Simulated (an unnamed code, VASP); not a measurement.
# AlP: VASP beside the unnamed code, part 2 of 2

Wanted: the spread between two codes on one cell, functional and k mesh. The cell is taken from a series of runs on this material, whose earlier steps may have relaxed, scaled, displaced or heated it; both programs get it as it stands.

VASP 6.6.1 and the unnamed code.

So far: Starting point; VASP: zone-centre phonons, LDA, pair 1.

## Step 3: unnamed code: zone-centre phonons, LDA, pair 1

Level of this step: the unnamed code beside VASP: Kohn-Sham DFT, plane waves, LDA (unnamed code).

The unnamed code runs on its PAW soft_1 files.

The same cell, functional (in two slightly different forms) and mesh now go to the unnamed code, which takes its cutoff from its data sets.

input.yaml

```yaml
crystal:
  lattice:
    - [0.0, 2.7358871289, 2.6626100347]
    - [2.7358871289, 0.0, 2.6626100347]
    - [2.7358871289, 2.7358871289, 0.0]
  atoms:
    - { symbol: Al, position: [0.0, 0.0, 0.0] }
    - { symbol: P, position: [0.75, 0.75, 0.75] }
kpoints:
  mp_grid: { grid: [12, 12, 12] }
hamiltonian:
  xc: lda
  pseudopotentials: { kind: paw, paw: { folder: soft_1 }, xc_functional: pbe }
scf:
  occupations: { method: fixed }
output:
  eigenvalues: true
phonons:
  method: dfpt
  dielectric: true
  rigid_motions: translations
```

Command:

```
dft run input.yaml --threads 4 --pin off --max-ram 10240MiB --backend cpu --events-out ev --progress --plain --runs-dir out
```

Numbers of over 12 decimals in the logs are rounded to 6 here.

The program printed:

```text
Engine: dft, aarch64-unknown-linux-gnu
Pseudopotentials: kind: paw
Pseudopotential: Al, paw, valence charge 3, recommended cutoff 420 eV (normal), soft_1/Al.paw
Pseudopotential: P, paw, valence charge 5, recommended cutoff 420 eV (normal), soft_1/P.paw
Functional definition: SPW92
  exchange = slater_x
  correlation = pw_c
Crystal: 2 atoms, lattice volume = 39.860 Å³
Basis set: ecut = 420 eV, 781 PW (Γ), exchange–correlation on 54×54×54 points (8 copies of the dense FFT grid, shifted against one another)
Bands: 8, of which v1, the nominal top of the filled ones, is band 4 counted from 1 (3 counted from 0)
Symmetry: 8 space group operations
k-points: 868 of 1728 (irreducible under 1 space group operation, time reversal used)
Non-local potential: Al, projectors of the file, l = 0: 2, l = 1: 2, l = 2: 1
Non-local potential: P, projectors of the file, l = 0: 2, l = 1: 2, l = 2: 1
PAW form: soft (Blöchl's): semilocal exchange-correlation on the pseudo side does not see the compensation charge
PAW frozen core: Al, regenerated for the run's functional, and the local potential with it (the file was generated under x = pbe(κ = 0.804, μ = 0.219515), c = pbe(β = 0.066725))
PAW frozen core: P, regenerated for the run's functional, and the local potential with it (the file was generated under x = pbe(κ = 0.804, μ = 0.219515), c = pbe(β = 0.066725))
PAW one-centre angular grid: Al, 110 points (default); XC on 64 Gauss nodes
PAW one-centre angular grid: P, 110 points (default); XC on 64 Gauss nodes
Initial density: superposition of atomic densities (chi_scale 0.1, normalization cell, long waves kept (reshape's long-wave potential 0.00 eV rms))
Initial wavefunctions: pseudopotential atomic-orbital guess
Functional: x = slater, c = lda
SCF iter   1: F=—  HF=-1240.425997 eV  |F-HF|=—  |Δ(HF+E_count)|=         —  Δρ=4.56e-2  dr2=1.08e0  ethr=3.10e-3  ⟨swp⟩=5.4  Hψ=51417  notcnv=0  defer=1683
preconditioner: auto → none  [insulator: Δε(μ)=1.956 eV  Ē_g=10.272 eV  n_scr=8 (ndim 8)  ℏωp=16.6 eV  f_vac=0.000  ε∞_Penn≈3.6]
SCF iter   2: F=—  HF=-1240.069550 eV  |F-HF|=—  |Δ(HF+E_count)|=   3.56e-1  Δρ=1.80e-2  dr2=9.09e-2  ethr=3.10e-3  ⟨swp⟩=3.4  Hψ=20110  notcnv=0  defer=1679
SCF iter   3: F=—  HF=-1240.040540 eV  |F-HF|=—  |Δ(HF+E_count)|=   2.90e-2  Δρ=5.92e-3  dr2=1.09e-2  ethr=1.14e-3  ⟨swp⟩=2.0  Hψ=8444  notcnv=0  defer=1711
SCF iter   4: F=—  HF=-1240.037127 eV  |F-HF|=—  |Δ(HF+E_count)|=   3.41e-3  Δρ=5.29e-4  dr2=1.12e-4  ethr=1.36e-4  ⟨swp⟩=3.0  Hψ=10771  notcnv=0  defer=1716
SCF iter   5: F=—  HF=-1240.037097 eV  |F-HF|=—  |Δ(HF+E_count)|=   3.01e-5  Δρ=4.67e-5  dr2=1.11e-6  ethr=1.40e-6  ⟨swp⟩=2.6  Hψ=11928  notcnv=0  defer=1712
SCF iter   6: F=—  HF=-1240.037096 eV  |F-HF|=—  |Δ(HF+E_count)|=   4.46e-7  Δρ=1.60e-5  dr2=7.73e-8  ethr=1.39e-8  ⟨swp⟩=2.3  Hψ=10852  notcnv=0  defer=1224
SCF iter   7: F=—  HF=-1240.037096 eV  |F-HF|=—  |Δ(HF+E_count)|=   2.38e-8  Δρ=1.97e-6  dr2=1.09e-9  ethr=9.67e-10  ⟨swp⟩=2.3  Hψ=10149  notcnv=0  defer=1224
SCF iter   8: F=-1240.037096 eV  HF=-1240.037096 eV  |F-HF|=2.73e-12  |Δ(HF+E_count)|=  2.43e-10  Δρ=1.13e-7  dr2=6.04e-12  ethr=1.25e-12  ⟨swp⟩=10.4  Hψ=58240  notcnv=0
SCF 1 converged in 8 iterations: F = -1240.037096 eV  dr2 = 6.04e-12
  greatest PAW one-centre occupation: 0.771 electrons in one spin orbital (limit 2), on the P atom at site 1 (counted from 0), in its partial waves of l = 0
NSCF: frozen V_eff on 3 k-points
DFPT response loops at Γ: preconditioner auto → none (the input reference at scf.mixing.eps_inf says where Resta's filter doesn't serve); β = 0.50; Broyden in place of MSR1
── the response to a field inside a basis, on 12×12×12 k-points: an SCF that follows is theirs, and a resumed run solves both again ──
Bands: 5, of which v1, the nominal top of the filled ones, is band 4 counted from 1 (3 counted from 0)
k-points: 468 of 1728 (irreducible under 2 space group operations, time reversal used)
Initial density: handed on by an earlier stage of this run
Initial wavefunctions: pseudopotential atomic-orbital guess (no wavefunctions were taken with the density)
Eigensolver: Dense (468 Hₖ)
SCF iter   1: F=—  HF=-1240.036793 eV  |F-HF|=—  |Δ(HF+E_count)|=         —  Δρ=4.34e-5  dr2=1.04e-7  ethr=1.00e-1
preconditioner: auto → none  [insulator: Δε(μ)=1.353 eV  Ē_g=7.788 eV  n_scr=8 (ndim 8)  ℏωp=16.6 eV  f_vac=0.000  ε∞_Penn≈5.6]
SCF iter   2: F=-1240.036793 eV  HF=-1240.036793 eV  |F-HF|=4.09e-8  |Δ(HF+E_count)|=   1.20e-7  Δρ=2.19e-5  dr2=2.65e-8  ethr=1.30e-9
SCF 1 converged in 2 iterations: F = -1240.036793 eV  dr2 = 2.65e-8
DFPT response loops at Γ: mixed as the last ones told, above
SCF converged after 8 iterations
Free energy (F): -1240.037096 eV
Harris-Foulkes:  -1240.037096 eV  (|F-HF|=2.73e-12)
Internal energy: -1240.037096 eV  (E = F + TS)
E sigma→0 (E₀):  -1240.037096 eV
Fermi energy:    5.137426 eV
--- Per-component energies (eV) ---
  E_band       = 4.365031
  E_kinetic    = 92.766151
  E_local      = -78.395282  (includes V_loc(G=0)·N_el)
  E_nonlocal   = 44.691560
  E_hartree    = 24.485674
  E_xc         = -110.128867
  E_vxc        = -91.421133  (∫ρ·V_xc dr)
  E_paw        = -974.681483  (= ΣΔE_a)
  E_vpaw       = -12.247629  (= ΣTr[D̂ρ^β])
  E_aug_tail   = -0.000003  (compensation charges beyond the density's cutoff)
  E_ewald      = -238.947913
  E_core_change = 0.173068  (= ΣΔE_core)
  E_smearing   = -0.000000  (= −TS)
  E_closure    = 0.000000  (closes the sum)
  Σ components = -1240.037096   (vs F -1240.037096, Δ=0.00e0)
--- Band table (eV; the first three rows and the last of 868) ---
  k-point 0: bands = ["-6.5711", "5.0139", "5.0139", "5.1374", "8.3288", "9.5403", "9.5722", "9.5722"]
  k-point 1: bands = ["-6.4918", "4.4030", "4.9353", "5.0340", "8.6731", "9.6588", "9.7112", "9.7487"]
  k-point 2: bands = ["-6.2594", "3.1389", "4.7437", "4.8695", "8.6249", "9.9883", "10.0061", "10.6951"]
  k-point 867: bands = ["-4.8262", "-0.6129", "4.1673", "4.3865", "7.7728", "9.6684", "9.9384", "13.1909"]
--- Phonons (Γ-DFPT): 4 representative perturbations + reference, on 868 of 1728 k-points (Σ response iterations 12) ---
  k mesh reduced under 1 symmetry operation, with k and −k counted as one. Each operation leaves every solved perturbation unchanged. A smaller set is not considered because the run solves the response to a homogeneous field
  ASR residual: 5.060e-5 → 0.000e0 eV/Å²; symmetrization residual: 7.330e-7 eV/Å²
  ASR residual per site (eV/Å²): 2.22e-5 5.06e-5
  Γ frequencies (cm⁻¹): 0.00 0.00 0.00 439.89 444.59 444.59
  ε∞ (high-frequency dielectric tensor):
        8.383301     0.000000     0.000000
        0.000000     8.383301     0.000000
        0.000000     0.000000     8.244471
  ε⁰ (static dielectric tensor: ions relaxed, cell fixed):
       10.574650     0.000000     0.000000
        0.000000    10.574650     0.000000
        0.000000     0.000000    10.289873
  ε⁰ − ε∞ (ionic part):
        2.191350     0.000000    -0.000000
        0.000000     2.191350     0.000000
       -0.000000     0.000000     2.045402
  softest optical mode at Γ: 439.89 cm⁻¹; the repairs (sum rule, projections) moved no ω² at Γ by more than (0.70 cm⁻¹)²
  Born effective charges Z* (e; rows j = field, columns β = displacement):
    site 0:
         2.24936    0.00000    0.00000
         0.00000    2.24936    0.00000
        -0.00000    0.00000    2.15016
    site 1:
        -2.24936   -0.00000    0.00000
        -0.00000   -2.24936   -0.00000
         0.00000   -0.00000   -2.15016
  Z* charge neutrality: 5.572e-4 e pre-enforcement
  solved inside a basis spanned on kpoints, on 12×12×12 k-points, its susceptibility summed on 16×16×16: ε∞ is read to err by 2.4e-2, Z* by 7.6e-3 e (field_mesh: kpoints solves on kpoints); Z* is corrected for what the basis lacks
  optical modes at Γ without the LO–TO term, one row a degenerate level:
      ω (cm⁻¹)  modes    IR ((D/Å)²/amu)
        439.89      1             7.3967
        444.59      2            16.1899
  optical modes at Γ + LO–TO along q̂ = [1.0000, 0.0000, 0.0000]:
      ω (cm⁻¹)  modes    IR ((D/Å)²/amu)
        439.89      1             7.3967
        444.59      1             8.0949
        499.33      1             8.0949
  optical modes at Γ + LO–TO along q̂ = [0.0000, 1.0000, 0.0000]:
      ω (cm⁻¹)  modes    IR ((D/Å)²/amu)
        439.89      1             7.3967
        444.59      1             8.0949
        499.33      1             8.0949
  optical modes at Γ + LO–TO along q̂ = [0.0000, 0.0000, 1.0000]:
      ω (cm⁻¹)  modes    IR ((D/Å)²/amu)
        444.59      2            16.1899
        491.43      1             7.3967
```

The job ended after 50 s (4 threads of Arm Neoverse V2, shared host; peak memory 1.1 GiB).

## Step 4: Side by side

Known differences besides the potentials themselves: the two LDA forms differ slightly; fixed occupations in the unnamed code, narrow Gaussian smearing in VASP; VASP's response is taken on the typed mesh, the unnamed code refines its own for the field response alone; the cutoff is 420 eV in the unnamed code and 500 eV in VASP; VASP's log shows a relativistic correction to its local exchange, the unnamed code's none. Total energies have different zeros and are not compared.

The two programs side by side:

```tsv
quantity	unnamed code	VASP	difference
ε∞ xx	8.38	8.41	-0.28 %
ε∞ yy	8.38	8.41	-0.28 %
ε∞ zz	8.24	8.27	-0.30 %
Born charge of Al1 (mean of the diagonal) (e)	2.22	2.21	0.00
Born charge of P2 (mean of the diagonal) (e)	-2.22	-2.21	0.00
optical mode 1 (cm⁻¹)	439.9	440.4	-0.11 %
optical mode 2 to 3 (cm⁻¹)	444.6	445.1	-0.13 %
```

Modes are paired by rising frequency, not by their patterns, so a pair may set unlike modes beside each other; they are those without the splitting of longitudinal modes.

## Step 5: unnamed code: zone-centre phonons, LDA, pair 2

Second derivatives magnify differences that forces hide, and they need a tight electronic threshold. The cell compared in this pair holds 39.98 Å³, against 39.86 Å³ for the pair before.

The cell is taken from a series of runs on this material, whose earlier steps may have relaxed, scaled, displaced or heated it; both programs get it as it stands.

input.yaml, the sections that differ from step 3:

```yaml
crystal:
  lattice:
    - [0.0, 2.7262544905, 2.6897795248]
    - [2.7262544905, 0.0, 2.6897795248]
    - [2.7262544905, 2.7262544905, 0.0]
  atoms:
    - { symbol: Al, position: [0.0, 0.0, 0.0] }
    - { symbol: P, position: [0.75, 0.75, 0.75] }
# kpoints, hamiltonian, scf, output, phonons: as in step 3
```

The program printed:

```text
[...]
Crystal: 2 atoms, lattice volume = 39.983 Å³
Basis set: ecut = 420 eV, 749 PW (Γ), exchange–correlation on 54×54×54 points (8 copies of the dense FFT grid, shifted against one another)
Bands: 8, of which v1, the nominal top of the filled ones, is band 4 counted from 1 (3 counted from 0)
Symmetry: 8 space group operations
k-points: 868 of 1728 (irreducible under 1 space group operation, time reversal used)
[...]
optical modes at Γ + LO–TO along q̂ = [1.0000, 0.0000, 0.0000]:
      ω (cm⁻¹)  modes    IR ((D/Å)²/amu)
[...]
optical modes at Γ + LO–TO along q̂ = [0.0000, 1.0000, 0.0000]:
      ω (cm⁻¹)  modes    IR ((D/Å)²/amu)
[...]
442.48      1             7.9761
        496.71      1             7.9761
  optical modes at Γ + LO–TO along q̂ = [0.0000, 0.0000, 1.0000]:
      ω (cm⁻¹)  modes    IR ((D/Å)²/amu)
        442.48      2            15.9521
        492.84      1             7.6258
[key lines of the parts left out:]
SCF converged after 8 iterations
Free energy (F): -1240.040201 eV
Fermi energy:    5.065344 eV
```

It took 42 s on 4 threads of Arm Neoverse V2, shared host; peak memory 1.1 GiB.

## Step 6: VASP: zone-centre phonons, LDA, pair 2

The same cell, functional (in two slightly different forms) and mesh now go to VASP, with its own data sets.

INCAR

```
SYSTEM = AlP
PREC = Accurate
ENCUT = 500
EDIFF = 1E-08
NELM = 120
ISMEAR = 0
SIGMA = 0.01
LREAL = .FALSE.
ALGO = Normal
GGA = CA
NBANDS = 10
LORBIT = 11
LWAVE = .FALSE.
LCHARG = .FALSE.
ISIF = 2
IBRION = 8
LEPSILON = .TRUE.
LASPH = .TRUE.
GGA_COMPAT = .FALSE.
EFERMI = MIDGAP
KPAR = 2
```

POSCAR

```
AlP
1.0
    0.0000000000      2.7262544905      2.6897795248
    2.7262544905      0.0000000000      2.6897795248
    2.7262544905      2.7262544905      0.0000000000
Al P
1 1
Direct
    0.0000000000      0.0000000000      0.0000000000
    0.7500000000      0.7500000000      0.7500000000
```

KPOINTS

```
Automatic mesh
0
Gamma
12 12 12
0 0 0
```

The projector-augmented-wave data sets are Al and P (LDA family, release 64).

Command:

```
mpirun -np 2 vasp_std
```

The program printed:

```text
[... set-up lines as in an earlier step ...]
 entering main loop
       N       E                     dE             d eps       ncg     rms          rms(c)
DAV:   1     0.104794508172E+02    0.10479E+02   -0.30568E+03  3300   0.591E+02
DAV:   2    -0.110380872387E+02   -0.21518E+02   -0.20377E+02  4374   0.906E+01
DAV:   3    -0.118453969636E+02   -0.80731E+00   -0.80635E+00  4198   0.180E+01
DAV:   4    -0.118508126201E+02   -0.54157E-02   -0.54151E-02  4036   0.175E+00
[...]
DAV:  11    -0.114122686164E+02   -0.21123E-05   -0.47166E-06  3828   0.125E-02    0.133E-02
DAV:  12    -0.114122683742E+02    0.24220E-06   -0.15597E-06  3632   0.539E-03    0.227E-03
DAV:  13    -0.114122683660E+02    0.82718E-08   -0.57675E-08  3688   0.139E-03
   1 F= -.11412268E+02 E0= -.11412268E+02  d E =0.000000E+00
 Linear response reoptimize wavefunctions to high precision
DAV:   1    -0.114122683650E+02    0.10112E-08   -0.37540E-09  3630   0.330E-04
DAV:   2    -0.114122683650E+02    0.45475E-12   -0.37171E-11  1848   0.458E-05
 Linear response G [H, r] |phi>, progress :
  Direction:   1
[...]
RMM:  12    -0.497953054903E-01    0.47362E-08    0.71832E-10 11645   0.354E-06    0.494E-07
 first order change of Fermi-energy   0.40356E-04
 force on displaced ion       2 direction 1 : -10.407   0.000  -0.000
 Born effective charge ion    2 direction 1 :  -2.229   0.000   0.000
 Linear response progress:
  Degree of freedom:   4/  4
       N       E                     dE             d eps       ncg     rms          rms(c)
RMM:   1    -0.500076814668E-01   -0.50008E-01    0.39483E-02 13053   0.148E+00
RMM:   2    -0.489507451423E-01    0.10569E-02   -0.10289E-03  8667   0.214E-01    0.114E-01
RMM:   3    -0.492080494353E-01   -0.25730E-03   -0.14069E-04  8944   0.581E-02    0.606E-02
RMM:   4    -0.496595999506E-01   -0.45155E-03   -0.94209E-05  9013   0.440E-02    0.140E-02
[...]
RMM:  10    -0.496565246650E-01   -0.14780E-07   -0.99839E-09 10084   0.126E-05    0.103E-05
RMM:  11    -0.496565483923E-01   -0.23727E-07   -0.16850E-08  9660   0.577E-06    0.106E-06
RMM:  12    -0.496565435517E-01    0.48406E-08    0.10567E-08  6928   0.291E-06    0.125E-07
 first order change of Fermi-energy   0.55840E-03
 force on displaced ion       2 direction 3 :   0.000   0.000 -10.299
 Born effective charge ion    2 direction 3 :   0.000   0.000  -2.180
 Born effective charges drift removed
 Linear response finished
```

Parts of OUTCAR (step 6):

```text
  Total        0.0136160      0.0136160      0.2204405      0.0000000      0.0000000      0.0000000
  in kB        0.5456060      0.5456060      8.8332923      0.0000000      0.0000000      0.0000000
  external PRESSURE =       3.3081681 kB  Pullay stress =       0.0000000 kB

 POSITION                                       TOTAL-FORCE (eV/Angst)
 -----------------------------------------------------------------------------------
      0.00000      0.00000      0.00000        -0.000000     -0.000000      0.000000
      4.08938      4.08938      4.03467         0.000000      0.000000     -0.000000
 -----------------------------------------------------------------------------------
    total drift:                               -0.000000     -0.000000      0.000000

 MACROSCOPIC STATIC DIELECTRIC TENSOR (including local field effects in DFT)
 ------------------------------------------------------
           8.377504     0.000000     0.000000
          -0.000000     8.377504     0.000000
           0.000000     0.000000     8.308216
 ------------------------------------------------------

 MACROSCOPIC STATIC DIELECTRIC TENSOR IONIC CONTRIBUTION
 ------------------------------------------------------
           2.159305    -0.000000     0.000000
          -0.000000     2.159305     0.000000
           0.000000     0.000000     2.086072
 ------------------------------------------------------

[... 1 part as in an earlier step ...]

[... 1 further part left out ...]
```

## Step 7: Differences

Compared:

```tsv
quantity	unnamed code	VASP	difference
ε∞ xx	8.35	8.38	-0.28 %
ε∞ yy	8.35	8.38	-0.28 %
ε∞ zz	8.28	8.31	-0.29 %
Born charge of Al1 (mean of the diagonal) (e)	2.22	2.21	0.00
Born charge of P2 (mean of the diagonal) (e)	-2.22	-2.21	0.00
optical mode 1 (cm⁻¹)	440.2	440.7	-0.12 %
optical mode 2 to 3 (cm⁻¹)	442.5	443.0	-0.13 %
```

Modes are paired by rising frequency, not by their patterns, so a pair may set unlike modes beside each other; they are those without the splitting of longitudinal modes.

## Step 8: Results

| Quantity | Value |
| --- | --- |
| r.m.s. difference of the optical zone-centre modes, each program's sorted by frequency (zone-centre phonons, LDA, pair 1) | 0.53 cm⁻¹ |
| r.m.s. difference of the optical zone-centre modes, each program's sorted by frequency (zone-centre phonons, LDA, pair 2) | 0.55 cm⁻¹ |

The r.m.s. difference of the optical zone-centre modes, each program's sorted by frequency is 0.53 cm⁻¹ (zone-centre phonons, LDA, pair 1). Such differences can come from data sets, numerical settings and the points named under the comparisons, not from the functional's error against experiment.

[Lines on the potential files, build, host, timing and source positions are cut from VASP's logs without a mark.]

[Logs are printed without paths, hosts, clocks, repeated set-up lines and the standing remarks that a program may print on its own settings, such as how far it seeks lower states.]

[Hosts, paths, dates, database ids (printed as entryN), source tags and the programs' standing remarks are cut or masked in the printed files.]

[VASP runs that did not converge can be left out without a line of their own.]
